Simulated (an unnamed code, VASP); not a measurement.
**Cross-check of GdZn between VASP and the unnamed code**

Aim: how closely do two programs agree when they are given the same cell, functional and k mesh? The cell comes out of the VASP series on this material, whose earlier steps may have relaxed, scaled or displaced it; both programs get it as it stands.

Main program and level: unnamed code; plane waves, with VASP 6.6.1 beside it; relaxation of cell and atoms at PBEsol with D3(BJ) and relaxation of cell and atoms at PBEsol, DFT+U.

**1. Set-up**

The structure is cubic, space group Pm-3m (No. 221). The conventional cell has a = 3.470 Å, b = 3.470 Å, c = 3.470 Å, α = 90.00°, β = 90.00°, γ = 90.00°. Gd has 8 Zn at 3.01 Å nearest. Zn has 8 Gd at 3.01 Å nearest. Farther neighbours are not listed.

**2. The unnamed code: relaxation of cell and atoms, PBEsol with D3(BJ)**

The unnamed code runs on its default PAW (the set named soft_2) files.

The relaxed volume is the usual yardstick between codes: its relative difference is about their pressure difference at one cell divided by the bulk modulus.

The input, input.yaml:

```yaml
crystal:
  lattice:
    - [3.4701770741, 0.0, 0.0]
    - [0.0, 3.4701770741, 0.0]
    - [0.0, 0.0, 3.4701770741]
  atoms:
    - { symbol: Gd, position: [0.0, 0.0, 0.0], spin: 7.0 }
    - { symbol: Zn, position: [0.5, 0.5, 0.5] }
hamiltonian:
  xc: pbesol
  pseudopotentials: { kind: paw }
  dispersion: d3bj
magnetization:
  spin_polarized: true
kpoints:
  mp_grid: { grid: [12, 12, 12] }
scf:
  occupations: { method: methfessel_paxton, width: 0.15 }
relax:
  f_tol: 0.01
  max_steps: 60
  cell: { stress_tol: 0.05 }
output:
  forces: true
  stress: true
```

On the command line:

```sh
> dft run input.yaml --threads 4 --pin off --max-ram 9216MiB --backend cpu --events-out ev --progress --plain --runs-dir out
```

Numbers of over 12 decimals in the logs are rounded to 6 here.

The log of the run:

```text
Engine: dft, aarch64-unknown-linux-gnu
Pseudopotentials: kind: paw
Pseudopotential: Gd, paw, valence charge 18, recommended cutoff 420 eV (normal), Gd.paw
Pseudopotential: Zn, paw, valence charge 12, recommended cutoff 420 eV (normal), Zn.paw
Functional definition: PBEsol
  exchange = pbesol_x
  correlation = pbesol_c
Crystal: 2 atoms, lattice volume = 41.788 Å³
Basis set: ecut = 420 eV, 799 PW (Γ), exchange–correlation on 48×48×48 points (8 copies of the dense FFT grid, shifted against one another)
Bands: 23, of which v1, the nominal top of the filled ones, is band 15 counted from 1 (14 counted from 0)
Symmetry: 48 space group operations
Space group: Pm-3m (ITA 221), of the structure as read, at distance tolerance 3.5e-5 Å
Magnetic group: BNS 221.92 (UNI 1594), of the structure as read, at distance tolerance 3.5e-5 Å
k-points: 84 of 1728
Non-local potential: Gd, projectors of the file, l = 0: 3, l = 1: 2, l = 2: 2, l = 3: 3
Non-local potential: Zn, projectors of the file, l = 0: 2, l = 1: 2, l = 2: 3, l = 3: 1
PAW form: soft (Blöchl's): semilocal exchange-correlation on the pseudo side does not see the compensation charge
PAW frozen core: Gd, regenerated for the run's functional, and the local potential with it (the file was generated under x = pbe(κ = 0.804, μ = 0.219515), c = pbe(β = 0.066725))
PAW frozen core: Zn, regenerated for the run's functional, and the local potential with it (the file was generated under x = pbe(κ = 0.804, μ = 0.219515), c = pbe(β = 0.066725))
PAW one-centre angular grid: Gd, 590 points (default); XC on 64 Gauss nodes
PAW one-centre angular grid: Zn, 590 points (default); XC on 64 Gauss nodes
Initial density: superposition of atomic densities (chi_scale 0.1, normalization cell)
Starting moments: Σ|m| = 7 μB on 1 of 2 sites
Initial wavefunctions: pseudopotential atomic-orbital guess
Functional: x = pbesol(κ = 0.804, μ = 0.123457), c = pbesol(β = 0.046)
SCF iter   1: F=—  HF=-12510.644727 eV  |F-HF|=—  |Δ(HF+E_count)|=         —  Δρ=4.04e-2 (↑2.89e-2 ↓4.04e-2)  dr2=1.32e0  dr2_m=8.93e-2  M=7.142 μB ∫|m|=7.155 μB  β_m=0.30  ethr=3.10e-3  ⟨swp⟩=5.1  Hψ=16956  notcnv=0
Mixer restart at iter 1: flushing history
preconditioner: auto → Kerker (q_TF=auto, 2.582 Å⁻¹)  [metal: Δε(μ)=0.017 eV  Ē_g=10.111 eV  σ=0.150 eV  W_gap=0.06  n_scr=18 (ndim 8)  ℏωp=30.4 eV  f_vac=0.000  D(μ)=2.48/eV (n_scr^D=26)]
spin=Collinear: Kerker preconditioning applied to the charge; magnetization (m = ρ↑ − ρ↓) channel mixes plain (no charge-response kernel on spin).
SCF iter   2: F=—  HF=-12510.459961 eV  |F-HF|=—  |Δ(HF+E_count)|=   1.85e-1  Δρ=2.44e-2 (↑1.11e-2 ↓2.44e-2)  dr2=3.14e-1  dr2_m=6.48e-2  M=7.164 μB ∫|m|=7.179 μB  β_m=0.42  ethr=3.10e-3  ⟨swp⟩=2.0  Hψ=8298  notcnv=0  defer=50
SCF iter   3: F=—  HF=-12510.483819 eV  |F-HF|=—  |Δ(HF+E_count)|=   2.39e-2  Δρ=1.72e-2 (↑7.83e-3 ↓1.72e-2)  dr2=1.56e-1  dr2_m=3.30e-2  M=7.228 μB ∫|m|=7.245 μB  β_m=0.40  ethr=1.05e-3  ⟨swp⟩=2.4  Hψ=7170  notcnv=0  defer=60
SCF iter   4: F=—  HF=-12510.518173 eV  |F-HF|=—  |Δ(HF+E_count)|=   3.44e-2  Δρ=8.03e-3 (↑3.41e-3 ↓8.03e-3)  dr2=2.81e-2  dr2_m=7.05e-3  M=7.321 μB ∫|m|=7.338 μB  β_m=0.74  ethr=5.21e-4  ⟨swp⟩=2.0  Hψ=7145  notcnv=0  defer=61
SCF iter   5: F=—  HF=-12510.544776 eV  |F-HF|=—  |Δ(HF+E_count)|=   2.66e-2  Δρ=2.25e-3 (↑2.25e-3 ↓1.62e-3)  dr2=2.98e-3  dr2_m=3.35e-4  M=7.411 μB ∫|m|=7.424 μB  β_m=0.62  ethr=9.35e-5  ⟨swp⟩=2.0  Hψ=8925  notcnv=0  defer=127
SCF iter   6: F=—  HF=-12510.542334 eV  |F-HF|=—  |Δ(HF+E_count)|=   2.44e-3  Δρ=7.02e-4 (↑6.08e-4 ↓7.02e-4)  dr2=5.52e-4  dr2_m=2.93e-5  M=7.424 μB ∫|m|=7.437 μB  β_m=0.81  ethr=9.93e-6  ⟨swp⟩=2.4  Hψ=6623  notcnv=0  defer=84
SCF iter   7: F=—  HF=-12510.542482 eV  |F-HF|=—  |Δ(HF+E_count)|=   1.48e-4  Δρ=3.43e-4 (↑3.43e-4 ↓3.11e-4)  dr2=7.18e-5  dr2_m=4.57e-6  M=7.429 μB ∫|m|=7.442 μB  β_m=0.91  ethr=1.84e-6  ⟨swp⟩=2.1  Hψ=5813  notcnv=0  defer=118
SCF iter   8: F=—  HF=-12510.532492 eV  |F-HF|=—  |Δ(HF+E_count)|=         —  Δρ=5.32e-4 (↑2.19e-4 ↓5.32e-4)  dr2=1.03e-4  dr2_m=3.31e-5  M=7.440 μB ∫|m|=7.452 μB  β_m=0.91  ethr=2.39e-7  ⟨swp⟩=2.1  Hψ=4873  notcnv=0  defer=118
Mixer restart at iter 8: flushing history
iteration 8: the input's own smearing fills from here on; a Gaussian of 0.15 eV has filled iterations ahead of it
SCF iter   9: F=—  HF=-12510.532551 eV  |F-HF|=—  |Δ(HF+E_count)|=   5.92e-5  S|Δr|=    0.00e0  Δρ=4.10e-4 (↑2.48e-4 ↓4.10e-4)  dr2=1.50e-4  dr2_m=3.63e-6  M=7.436 μB ∫|m|=7.449 μB  β_m=0.70  ethr=2.39e-7  ⟨swp⟩=2.0  Hψ=6297  notcnv=0  defer=118
SCF iter  10: F=—  HF=-12510.532478 eV  |F-HF|=—  |Δ(HF+E_count)|=   7.28e-5  S|Δr|=    0.00e0  Δρ=1.42e-4 (↑7.34e-5 ↓1.42e-4)  dr2=1.21e-5  dr2_m=1.49e-6  M=7.440 μB ∫|m|=7.453 μB  β_m=0.70  ethr=2.39e-7  ⟨swp⟩=2.1  Hψ=6290  notcnv=0  defer=118
SCF iter  11: F=—  HF=-12510.532476 eV  |F-HF|=—  |Δ(HF+E_count)|=   2.02e-6  S|Δr|=    0.00e0  Δρ=3.96e-5 (↑3.66e-5 ↓3.96e-5)  dr2=1.90e-6  dr2_m=6.64e-8  M=7.440 μB ∫|m|=7.453 μB  β_m=0.64  ethr=4.02e-8  ⟨swp⟩=2.3  Hψ=6169  notcnv=0  defer=118
SCF iter  12: F=—  HF=-12510.532475 eV  |F-HF|=—  |Δ(HF+E_count)|=   4.92e-7  S|Δr|=    0.00e0  Δρ=1.72e-5 (↑1.47e-5 ↓1.72e-5)  dr2=3.31e-7  dr2_m=4.28e-9  M=7.440 μB ∫|m|=7.453 μB  β_m=0.72  ethr=6.32e-9  ⟨swp⟩=2.4  Hψ=5484  notcnv=0  defer=118
SCF iter  13: F=-12510.532475 eV  HF=-12510.532475 eV  |F-HF|=7.41e-9  |Δ(HF+E_count)|=   8.33e-9  S|Δr|=    0.00e0  Δρ=4.80e-6 (↑3.81e-6 ↓4.80e-6)  dr2=2.80e-8  dr2_m=4.42e-10  M=7.440 μB ∫|m|=7.453 μB  ethr=3.33e-10  ⟨swp⟩=4.6  Hψ=12269  notcnv=0
SCF 1 converged in 13 iterations: F = -12510.532475 eV  dr2 = 2.80e-8
  greatest PAW one-centre occupation: 0.999 electrons in one spin orbital (limit 2), on the Gd atom at site 0 (counted from 0), in its partial waves of l = 0
relax step   1: F+E_penalty+E_count = -12510.53247545 eV  Δ(F+E_penalty+E_count) = +0.000e0 eV  max|allowed force component| = 2.735e-29 eV/Å  Δτ_max = 0.0000 Å  P = -0.082 GPa  Ω = 41.788 Å³  (13 SCF iters, dr2 threshold 1.00e-7 eV, accepted)
[...]
relax step   2: F+E_penalty+E_count = -12510.53251144 eV  Δ(F+E_penalty+E_count) = -3.599e-5 eV  max|allowed force component| = 7.100e-30 eV/Å  Δτ_max = 0.0000 Å  P = +0.042 GPa  Ω = 41.713 Å³  energy of the carried Pulay correction = +2.668e-5 eV  (6 SCF iters, dr2 threshold 1.67e-8 eV, accepted)
[...]
relax step   3: F+E_penalty+E_count = -12510.53248557 eV  Δ(F+E_penalty+E_count) = +2.587e-5 eV  max|allowed force component| = 3.418e-30 eV/Å  Δτ_max = 0.0000 Å  P = +0.042 GPa  Ω = 41.713 Å³  stress off target by 4.16e-2 GPa  SCF on the basis re-selected at this cell (its energy is not comparable with the rows above)  (6 SCF iters)
basis re-selected at this cell: Δ(F+E_penalty+E_count) = +2.587e-5 eV, ΔP = -0.001 GPa vs the last step (what re-selecting the basis moved, of the pressure what is left beyond the Pulay correction that the steps carried, after the strain that the cell walked since its last selection, with what the two solves' SCF thresholds leave and, on support functions, any second-order correction that the steps lacked; it is no m [...]
SCF converged after 6 iterations
Stability not checked: this state was not tested for a lower state beside it, because cold or Methfessel-Paxton smearing, or corrected tetrahedra, fill the levels in a way that the test cannot read (fill_not_monotonic; see scf.lower_state_search)
Magnetization: 7.4398 μB (18.7199 up, 11.2801 down)
Absolute magnetization: 7.4533 μB (∫|ρ↑−ρ↓|, with the PAW one-centre terms)
Spin contamination: 0.0208 ħ² per cell (⟨S²⟩ above its minimum at these occupations)
Per-site moments (μB) at R_I (Å): [(7.116535, 1.238929), (0.024535, 1.238929)]
Free energy (F): -12510.532486 eV
Harris-Foulkes:  -12510.532486 eV  (|F-HF|=3.64e-12)
Internal energy: -12510.531216 eV  (E = F + TS)
E sigma→0 (E₀):  -12510.532168 eV
Entropy (-TS):   -0.001270 eV (-0.635 meV/atom)
Fermi energy:    13.665820 eV
--- Per-component energies (eV) ---
  E_band       = 83.683352
  E_kinetic    = 538.527799
  E_local      = -3390.239217  (includes V_loc(G=0)·N_el)
  E_nonlocal   = 901.230361
  E_hartree    = 1417.495713
  E_xc         = -369.993499
  E_vxc        = -308.308064  (∫ρ·V_xc dr)
  E_paw        = -8132.166318  (= ΣΔE_a)
  E_vpaw       = -492.518668  (= ΣTr[D̂ρ^β])
  E_aug_tail   = -0.000378  (compensation charges beyond the density's cutoff)
  E_ewald      = -3475.851543
  E_disp       = -0.992659  (pairwise vdW)
  E_core_change = 1.458526  (= ΣΔE_core)
  E_smearing   = -0.001270  (= −TS)
  E_closure    = 0.000000  (closes the sum)
  Σ components = -12510.532486   (vs F -12510.532486, Δ=0.00e0)
--- Forces (eV/Å), atoms counted from 1 ---
  atom   1  Gd     0.00000000    -0.00000000    -0.00000000
  atom   2  Zn    -0.00000000     0.00000000     0.00000000
  max |Σ_I F_I| component: 3.68e-30 eV/Å
--- Stress (GPa, compression-positive) ---
        0.041592       0.000000       0.000000
        0.000000       0.041592       0.000000
        0.000000       0.000000       0.041592
  P = ⅓ Tr σ = 0.0416 GPa (0.416 kbar)
--- Relaxed structure (2 steps of the walk, 2 accepted, 1 SCFs on fresh bases) ---
  F+E_penalty+E_count = -12510.53248557 eV   max|allowed force component| = 3.418e-30 eV/Å   (the final SCF, on the basis selected at the relaxed cell)
  cell:  # Å, volume = 41.7133 Å³
    - [3.468100, 0, 0.0]
    - [0, 3.468100, 0.0]
    - [0.0, 0.0, 3.468100]
  atoms:
    - { symbol: Gd, position: [0, 0, 0.0] }
    - { symbol: Zn, position: [0.5, 0.5, 0.5] }
```

It took 6 s on 4 threads of Arm Neoverse V2, shared host; peak memory 0.43 GiB; 22 s of CPU time.

(Continued in part 2 of 3.)

[Lines on the potential files, build, host, timing and source positions are cut from VASP's logs without a mark.]

[Logs are printed without paths, hosts, clocks, repeated set-up lines and the standing remarks that a program may print on its own settings, such as how far it seeks lower states.]

[Hosts, paths, dates, database ids (printed as entryN), source tags and the programs' standing remarks are cut or masked in the printed files.]
